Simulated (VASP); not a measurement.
# GdBRh3 (Pm-3m) in VASP: notebook, part 2 of 2

VASP 6.6.1. The steps go on from the part before.

### Step 3. Single point, LDA, collinear spin, ferromagnetic start

This run uses another cell than the first one, of 14.09 Å³/atom.

The input, INCAR:

```
  PREC = Accurate
  ENCUT = 520
  EDIFF = 1E-6
  ISMEAR = -1
  SIGMA = 0.1
  LREAL = F
  LASPH = T
  NELM = 150
  ALGO = Normal
  ISIF = 2
  LWAVE = F
  LCHARG = F
  ISPIN = 2
  MAGMOM = 7 0 0 0 0
  LORBIT = 11
  LMAXMIX = 6
  GGA = CA
  NBANDS = 45
```

The input, KPOINTS:

```
Automatic mesh
0
Gamma
  6 6 6
```

The input, POSCAR:

```
GdBRh3
1.0
    4.1299397521      0.0000000000      0.0000000000
    0.0000000000      4.1299397521      0.0000000000
    0.0000000000      0.0000000000      4.1299397521
Gd B Rh
1 1 3
Direct
    0.0000000000      0.0000000000      0.0000000000
    0.5000000000      0.5000000000      0.5000000000
    0.0000000000      0.5000000000      0.5000000000
    0.5000000000      0.0000000000      0.5000000000
    0.5000000000      0.5000000000      0.0000000000
```

Potentials or basis: VASP PAW PBE potentials, release 64 (Gd, B, Rh_pv).

Command:

```bash
> cat potpaw_PBE.64/Gd/POTCAR potpaw_PBE.64/B/POTCAR potpaw_PBE.64/Rh_pv/POTCAR > POTCAR
> mpirun -np 1 vasp_std > vasp.out
```

OUTCAR:

```text
PREC = Accurate
   ENCUT = 520
   EDIFF = 1E-6
   ISMEAR = -1
   LREAL = F
   LASPH = T
   NELM = 150
   ISIF = 2
   ISPIN = 2
   LORBIT = 11
   GGA = CA

 ion  position               nearest neighbor table
   1  0.000  0.000  0.000-   3 2.92   4 2.92   5 2.92   3 2.92   4 2.92   3 2.92   5 2.92   3 2.92
                             4 2.92   5 2.92   4 2.92   5 2.92
   2  0.500  0.500  0.500-   3 2.06   4 2.06   5 2.06   5 2.06   4 2.06   3 2.06
   3  0.000  0.500  0.500-   2 2.06   2 2.06   4 2.92   5 2.92   1 2.92   5 2.92   1 2.92   4 2.92
                             1 2.92   1 2.92   4 2.92   5 2.92   5 2.92   4 2.92
   4  0.500  0.000  0.500-   2 2.06   2 2.06   3 2.92   5 2.92   1 2.92   5 2.92   1 2.92   3 2.92
                             5 2.92   5 2.92   1 2.92   3 2.92   1 2.92   3 2.92
   5  0.500  0.500  0.000-   2 2.06   2 2.06   3 2.92   4 2.92   1 2.92   3 2.92   4 2.92   1 2.92
                             4 2.92   4 2.92   1 2.92   3 2.92   3 2.92   1 2.92

  LATTYP: Found a simple cubic cell.
 ALAT       =     4.1299397521

  Lattice vectors:

 A1 = (   4.1299397521,   0.0000000000,   0.0000000000)
 A2 = (   0.0000000000,   4.1299397521,   0.0000000000)
 A3 = (   0.0000000000,   0.0000000000,   4.1299397521)

Analysis of symmetry for initial positions (statically):
=====================================================================
 Subroutine PRICEL returns:
 Original cell was already a primitive cell.

 Routine SETGRP: Setting up the symmetry group for a
 simple cubic supercell.

 Subroutine GETGRP returns: Found 48 space group operations
 (whereof 48 operations were pure point group operations)
 out of a pool of 48 trial point group operations.

The static configuration has the point symmetry O_h .

Analysis of symmetry for dynamics (positions and initial velocities):
=====================================================================
 Subroutine PRICEL returns:
 Original cell was already a primitive cell.

 Routine SETGRP: Setting up the symmetry group for a
 simple cubic supercell.

 Subroutine GETGRP returns: Found 48 space group operations
 (whereof 48 operations were pure point group operations)
 out of a pool of 48 trial point group operations.

The dynamic configuration has the point symmetry O_h .

Analysis of structural, dynamic, and magnetic symmetry:
=====================================================================
 Subroutine PRICEL returns:
 Original cell was already a primitive cell.

 Routine SETGRP: Setting up the symmetry group for a
 simple cubic supercell.

 Subroutine GETGRP returns: Found 48 space group operations
 (whereof 48 operations were pure point group operations)
 out of a pool of 48 trial point group operations.

The overall configuration has the point symmetry O_h .

 Subroutine INISYM returns: Found 48 space group operations
 (whereof 48 operations are pure point group operations),
 and found     1 'primitive' translations

----------------------------------------------------------------------------------------

                                     Primitive cell

[... 91 lines left out ...]
   EDIFF  = 0.1E-05   stopping-criterion for ELM
   LREAL  =      F    real-space projection
   EDIFFG = 0.1E-04   stopping-criterion for IOM
   NSW    =      0    number of steps for IOM
   IBRION =     -1    ionic relax: 0-MD 1-quasi-New 2-CG
   NFREE  =      0    steps in history (QN), initial steepest desc. (CG)
   ISIF   =      2    stress and relaxation
   ISYM   =      2    0-nonsym 1-usesym 2-fastsym
   POTIM  = 0.5000    time-step for ionic-motion
   TEBEG  =    0.0;   TEEND  =   0.0 temperature during run
   PSTRESS=    0.0 pullay stress
   NELECT =      66.0000    total number of electrons
   NUPDOWN=      -1.0000    fix difference up-down
   EMIN   =  10.00;   EMAX   =-10.00  energy-range for DOS
   EFERMI =   0.00;   METHOD = LEGACY
   ISMEAR =    -1;   SIGMA  =   0.10  broadening in eV -4-tet -1-fermi 0-gaus
   EFERMI_NEDOS =   21; number of points for ismear=-14 and -15
   IALGO  =     38    algorithm
   IMIX   =      4    mixing-type and parameters
     AMIX     =   0.40;   BMIX     =  1.00
     AMIX_MAG =   1.60;   BMIX_MAG =  1.00
  volume/ion in A,a.u.               =      14.09        95.07
  Fermi-wavevector in a.u.,A,eV,Ry     =   1.601938  3.027224 34.915353  2.566206
  Thomas-Fermi vector in A             =   2.698838
   LORBIT       =     11    0 simple, 1 ext, 2 COOP (PROOUT), +10 PAW based schemes
   GGA     = CA    functional components
   LHFCALC =     F    Hartree Fock is set to
   AEXX    =    0.0000 exact exchange contribution
   IVDW    =     0    specifies the selected vdW correction
   LEPSILON=     F    determine dielectric tensor
   LRPA    =     F    only Hartree local field effects (RPA)
 spin polarized calculation
  energy-cutoff  :      520.00
  volume of cell :       70.44
 maximum number of plane-waves:      1924
 NGX is ok and might be reduce to    32
   NGX = 15   NGY = 15   NGZ = 15

 number of electron      66.0000048 magnetization       7.0219656

 Free energy of the ion-electron system (eV)
  ---------------------------------------------------
  ext. energy  EPLUGINS =         0.00000000
  ---------------------------------------------------
  free energy    TOTEN  =       -49.02902557 eV

  energy without entropy =      -48.92516175  energy(sigma->0) =      -48.97709366

 E-fermi :   8.4833     XC(G=0): -13.4083

 val. band max:        8.3940538378   @ k =   0.1667   0.1667   0.0000
 cond. band min:       8.5097140330   @ k =   0.5000   0.3333   0.3333
 fundamental gap:      0.1156601952
 Fermi energy:         8.4832757855

 spin component 1

 k-point     1 :       0.0000    0.0000    0.0000
  band No.  band energies     occupation
      1     -37.7840      1.00000
      2     -37.7840      1.00000
      3     -37.7840      1.00000
      4     -37.2680      1.00000
      5     -37.2680      1.00000
      6     -37.2680      1.00000
[... 949 lines left out ...]
     44      14.4846      0.00000
     45      16.7909      0.00000
 Fermi energy:         8.4832757855

 spin component 2

 k-point     1 :       0.0000    0.0000    0.0000
  band No.  band energies     occupation
      1     -37.7872      1.00000
      2     -37.7872      1.00000
      3     -37.7872      1.00000
      4     -37.2679      1.00000
      5     -37.2679      1.00000
      6     -37.2679      1.00000
[... 949 lines left out ...]
     44      15.3949      0.00000
     45      17.3478      0.00000

------------------------ aborting loop because EDIFF is reached ----------------------------------------

  FORCE on cell =-STRESS in cart. coord.  units (eV):
  Direction    XX          YY          ZZ          XY          YZ          ZX
  --------------------------------------------------------------------------------------
  -------------------------------------------------------------------------------------
  Total        0.3523823      0.3523823      0.3523823      0.0000000      0.0000000      0.0000000
  in kB        8.0148164      8.0148164      8.0148164      0.0000000      0.0000000      0.0000000
  external PRESSURE =       8.0148164 kB  Pullay stress =       0.0000000 kB

 VOLUME and BASIS-vectors are now :
 -----------------------------------------------------------------------------
  energy-cutoff  :      520.00
  volume of cell :       70.44
      direct lattice vectors                 reciprocal lattice vectors
     4.129939752  0.000000000  0.000000000     0.242134283  0.000000000  0.000000000
     0.000000000  4.129939752  0.000000000     0.000000000  0.242134283  0.000000000
     0.000000000  0.000000000  4.129939752     0.000000000  0.000000000  0.242134283

 POSITION                                       TOTAL-FORCE (eV/Angst)
 -----------------------------------------------------------------------------------
      0.00000      0.00000      0.00000         0.000000      0.000000      0.000000
      2.06497      2.06497      2.06497         0.000000      0.000000      0.000000
      0.00000      2.06497      2.06497         0.000000      0.000000      0.000000
      2.06497      0.00000      2.06497         0.000000      0.000000      0.000000
      2.06497      2.06497      0.00000         0.000000      0.000000      0.000000
 -----------------------------------------------------------------------------------
    total drift:                                0.000000     -0.000000     -0.000000

  FREE ENERGIE OF THE ION-ELECTRON SYSTEM (eV)
  ---------------------------------------------------
  free  energy   TOTEN  =       -49.0290255708 eV

  energy  without entropy=      -48.9251617480  energy(sigma->0) =      -48.97709366

 total charge

# of ion       s       p       d       f       tot
--------------------------------------------------
    1        2.062   5.591   0.597   7.032  15.282
    2        0.749   1.190   0.000   0.000   1.939
    3        0.384   6.294   7.296   0.000  13.974
    4        0.384   6.294   7.296   0.000  13.974
    5        0.384   6.294   7.296   0.000  13.974
--------------------------------------------------
tot          3.963  25.663  22.486   7.032  59.144

 magnetization (x)

# of ion       s       p       d       f       tot
--------------------------------------------------
    1        0.004  -0.052   0.061   6.781   6.794
    2        0.000   0.001   0.000   0.000   0.001
    3       -0.000   0.004  -0.003   0.000   0.001
    4       -0.000   0.004  -0.003   0.000   0.001
    5       -0.000   0.004  -0.003   0.000   0.001
--------------------------------------------------
tot          0.003  -0.039   0.051   6.781   6.796
```

It took 60 s on 1 thread of Intel Xeon 6975P-C (Granite Rapids), shared host; peak memory 0.23 GiB.

Results:

| Property | Result |
| --- | --- |
| Free energy | -49.0290 eV |
| Pressure | 0.8 GPa |
| Net moment | 7.02 μB per cell |
| Site moments | Gd +6.79; B +0.00; Rh +0.00 μB |
| Valence electrons inside the program's atomic spheres | Gd 15.28; B 1.94; Rh 13.97 |

Caveat: the PAW data sets were made with another functional, which shifts forces and pressure a little; spin-orbit coupling is left out, which moves the levels of the heavy elements; a cell with one magnetic atom can't hold antiferromagnetic order, which such compounds often take; semilocal functionals describe open f shells poorly, which spoils levels, moments and volumes. The state reached can hang on the start; a lower one may exist.

### Step 4. Single point, BLYP+D3(BJ), collinear spin, ferromagnetic start

This run uses another cell than the first one, of 14.58 Å³/atom.

The input, INCAR:

```
SYSTEM = GdBRh3
PREC = Accurate
ENCUT = 520
EDIFF = 1E-6
ISMEAR = -1
SIGMA = 0.1
LREAL = .False.
LASPH = .True.
NELM = 150
ALGO = Normal
ISIF = 2
LWAVE = .False.
LCHARG = .False.
ISPIN = 2
MAGMOM = 7 0 0 0 0
LORBIT = 11
LMAXMIX = 6
GGA = B5
ALDAX = 1.0
AGGAX = 1.0
AGGAC = 1.0
ALDAC = 0.0
IVDW = 12
VDW_S6 = 1.0
VDW_S8 = 2.6996
VDW_A1 = 0.4298
VDW_A2 = 4.2359
NBANDS = 45
```

The input, KPOINTS:

```
regular mesh
0
Gamma
  6 6 6
  0 0 0
```

Edit POSCAR of step 3 so:

```diff
@@ -2,5 +2,5 @@
 1.0
-    4.1299397521      0.0000000000      0.0000000000
-    0.0000000000      4.1299397521      0.0000000000
-    0.0000000000      0.0000000000      4.1299397521
+    4.1775893375      0.0000000000      0.0000000000
+    0.0000000000      4.1775893375      0.0000000000
+    0.0000000000      0.0000000000      4.1775893375
 Gd B Rh
```

Potentials or basis: VASP PAW PBE potentials, release 64 (Gd, B, Rh_pv).

Command:

```bash
> cat potpaw_PBE.64/Gd/POTCAR potpaw_PBE.64/B/POTCAR potpaw_PBE.64/Rh_pv/POTCAR > POTCAR
> mpirun -np 1 vasp_std > vasp.out
```

OUTCAR:

```text
SYSTEM = GdBRh3
   PREC = Accurate
   ENCUT = 520
   EDIFF = 1E-6
   ISMEAR = -1
   LREAL = .False.
   LASPH = .True.
   NELM = 150
   ISIF = 2
   ISPIN = 2
   LORBIT = 11
   GGA = B5
   IVDW = 12
 IVDW          = 12

 ion  position               nearest neighbor table
   1  0.000  0.000  0.000-   3 2.95   4 2.95   5 2.95   3 2.95   4 2.95   3 2.95   5 2.95   3 2.95
                             4 2.95   5 2.95   4 2.95   5 2.95
   2  0.500  0.500  0.500-   3 2.09   4 2.09   5 2.09   5 2.09   4 2.09   3 2.09
   3  0.000  0.500  0.500-   2 2.09   2 2.09   4 2.95   5 2.95   1 2.95   5 2.95   1 2.95   4 2.95
                             1 2.95   1 2.95   4 2.95   5 2.95   5 2.95   4 2.95
   4  0.500  0.000  0.500-   2 2.09   2 2.09   3 2.95   5 2.95   1 2.95   5 2.95   1 2.95   3 2.95
                             5 2.95   5 2.95   1 2.95   3 2.95   1 2.95   3 2.95
   5  0.500  0.500  0.000-   2 2.09   2 2.09   3 2.95   4 2.95   1 2.95   3 2.95   4 2.95   1 2.95
                             4 2.95   4 2.95   1 2.95   3 2.95   3 2.95   1 2.95

  LATTYP: Found a simple cubic cell.
 ALAT       =     4.1775893375

  Lattice vectors:

 A1 = (   4.1775893375,   0.0000000000,   0.0000000000)
 A2 = (   0.0000000000,   4.1775893375,   0.0000000000)
 A3 = (   0.0000000000,   0.0000000000,   4.1775893375)

Analysis of symmetry for initial positions (statically):
=====================================================================
 Subroutine PRICEL returns:
 Original cell was already a primitive cell.

 Routine SETGRP: Setting up the symmetry group for a
 simple cubic supercell.

 Subroutine GETGRP returns: Found 48 space group operations
 (whereof 48 operations were pure point group operations)
 out of a pool of 48 trial point group operations.

The static configuration has the point symmetry O_h .

Analysis of symmetry for dynamics (positions and initial velocities):
=====================================================================
 Subroutine PRICEL returns:
 Original cell was already a primitive cell.

 Routine SETGRP: Setting up the symmetry group for a
 simple cubic supercell.

 Subroutine GETGRP returns: Found 48 space group operations
[... 181 lines left out ...]
      5     -36.8399      1.00000
      6     -36.8399      1.00000
[... 949 lines left out ...]
     44      14.5738      0.00000
     45      16.7748      0.00000
 Fermi energy:         8.9019914585

 spin component 2

 k-point     1 :       0.0000    0.0000    0.0000
  band No.  band energies     occupation
      1     -37.3195      1.00000
      2     -37.3195      1.00000
      3     -37.3195      1.00000
      4     -36.8416      1.00000
      5     -36.8416      1.00000
      6     -36.8416      1.00000
[... 949 lines left out ...]
     44      15.4915      0.00000
     45      17.3416      0.00000

------------------------ aborting loop because EDIFF is reached ----------------------------------------

 Edisp (eV)   -6.29679

 E8    (eV) :    -4.7441

  FORCE on cell =-STRESS in cart. coord.  units (eV):
  Direction    XX          YY          ZZ          XY          YZ          ZX
  --------------------------------------------------------------------------------------
  -------------------------------------------------------------------------------------
  Total       0.23829     0.23829     0.23829    -0.00000    -0.00000    -0.00000
  in kB       5.23650     5.23650     5.23650    -0.00000    -0.00000    -0.00000
  external pressure =        5.24 kB  Pullay stress =        0.00 kB

 VOLUME and BASIS-vectors are now :
 -----------------------------------------------------------------------------
  energy-cutoff  :      520.00
  volume of cell :       72.91
      direct lattice vectors                 reciprocal lattice vectors
     4.177589337  0.000000000  0.000000000     0.239372499  0.000000000  0.000000000
     0.000000000  4.177589337  0.000000000     0.000000000  0.239372499  0.000000000
     0.000000000  0.000000000  4.177589337     0.000000000  0.000000000  0.239372499

 POSITION                                       TOTAL-FORCE (eV/Angst)
 -----------------------------------------------------------------------------------
      0.00000      0.00000      0.00000         0.000000      0.000000      0.000000
      2.08879      2.08879      2.08879         0.000000      0.000000      0.000000
      0.00000      2.08879      2.08879         0.000000      0.000000      0.000000
      2.08879      0.00000      2.08879         0.000000      0.000000      0.000000
      2.08879      2.08879      0.00000         0.000000      0.000000      0.000000
 -----------------------------------------------------------------------------------
    total drift:                                0.000000     -0.000000     -0.000000

  FREE ENERGIE OF THE ION-ELECTRON SYSTEM (eV)
  ---------------------------------------------------
  free  energy   TOTEN  =       -45.0222783676 eV

  energy  without entropy=      -44.9143387725  energy(sigma->0) =      -44.96830857

 total charge

# of ion       s       p       d       f       tot
--------------------------------------------------
    1        2.062   5.617   0.576   7.032  15.288
    2        0.759   1.168   0.000   0.000   1.927
    3        0.378   6.268   7.326   0.000  13.973
    4        0.378   6.268   7.326   0.000  13.973
    5        0.378   6.268   7.326   0.000  13.973
--------------------------------------------------
tot          3.956  25.590  22.554   7.032  59.133

 magnetization (x)

# of ion       s       p       d       f       tot
--------------------------------------------------
    1        0.002  -0.071   0.062   6.792   6.784
    2        0.000   0.001   0.000   0.000   0.001
    3       -0.001   0.003  -0.005   0.000  -0.003
    4       -0.001   0.003  -0.005   0.000  -0.003
    5       -0.001   0.003  -0.005   0.000  -0.003
--------------------------------------------------
tot         -0.001  -0.060   0.046   6.792   6.777
```

Wall time 4 min (1 thread of Intel Xeon 6975P-C (Granite Rapids), shared host); peak memory 0.29 GiB.

Results:

```
Free energy                                           : -45.0223 eV
Pressure                                              : 0.5 GPa
Net moment                                            : 7.02 μB per cell
Site moments                                          : Gd +6.78; B +0.00; Rh -0.00 μB
Valence electrons inside the program's atomic spheres : Gd 15.29; B 1.93; Rh 13.97
Dispersion energy per atom                            : -1.259 eV
```

Caveat: the dispersion term is far too large for a dense solid, which distorts pressure and volume; the PAW data sets were made with another functional, which shifts forces and pressure a little; spin-orbit coupling is left out, which moves the levels of the heavy elements; a cell with one magnetic atom can't hold antiferromagnetic order, which such compounds often take; semilocal functionals describe open f shells poorly, which spoils levels, moments and volumes.

### Step 5. The runs side by side

```csv
level,cell,gap on the mesh (eV),pressure (GPa),moment (μB)
PBEsol+D3(BJ),"a = 4.122 Å, 5 atoms",none,0.1,7.01
LDA,"a = 4.130 Å, 5 atoms",none,0.8,7.02
BLYP+D3(BJ),"a = 4.178 Å, 5 atoms",none,0.5,7.02
```

Alike in all rows: task single point; potentials or basis VASP PAW PBE potentials, release 64 (Gd, B, Rh_pv); spin collinear, ferromagnetic start; k mesh 6 × 6 × 6; cutoff (eV) 520; smearing fermi-dirac 0.1 eV.

Caveats: the PAW data sets were made with another functional, which shifts forces and pressure a little; spin-orbit coupling is left out, which moves the levels of the heavy elements; a cell with one magnetic atom can't hold antiferromagnetic order, which such compounds often take; semilocal functionals describe open f shells poorly, which spoils levels, moments and volumes; the dispersion term is far too large for a dense solid, which distorts pressure and volume (at least some runs).

Absolute energies hang on the potentials; compare differences alone.

The gap in the log of VASP goes by the Fermi energy; the results here count the filled bands.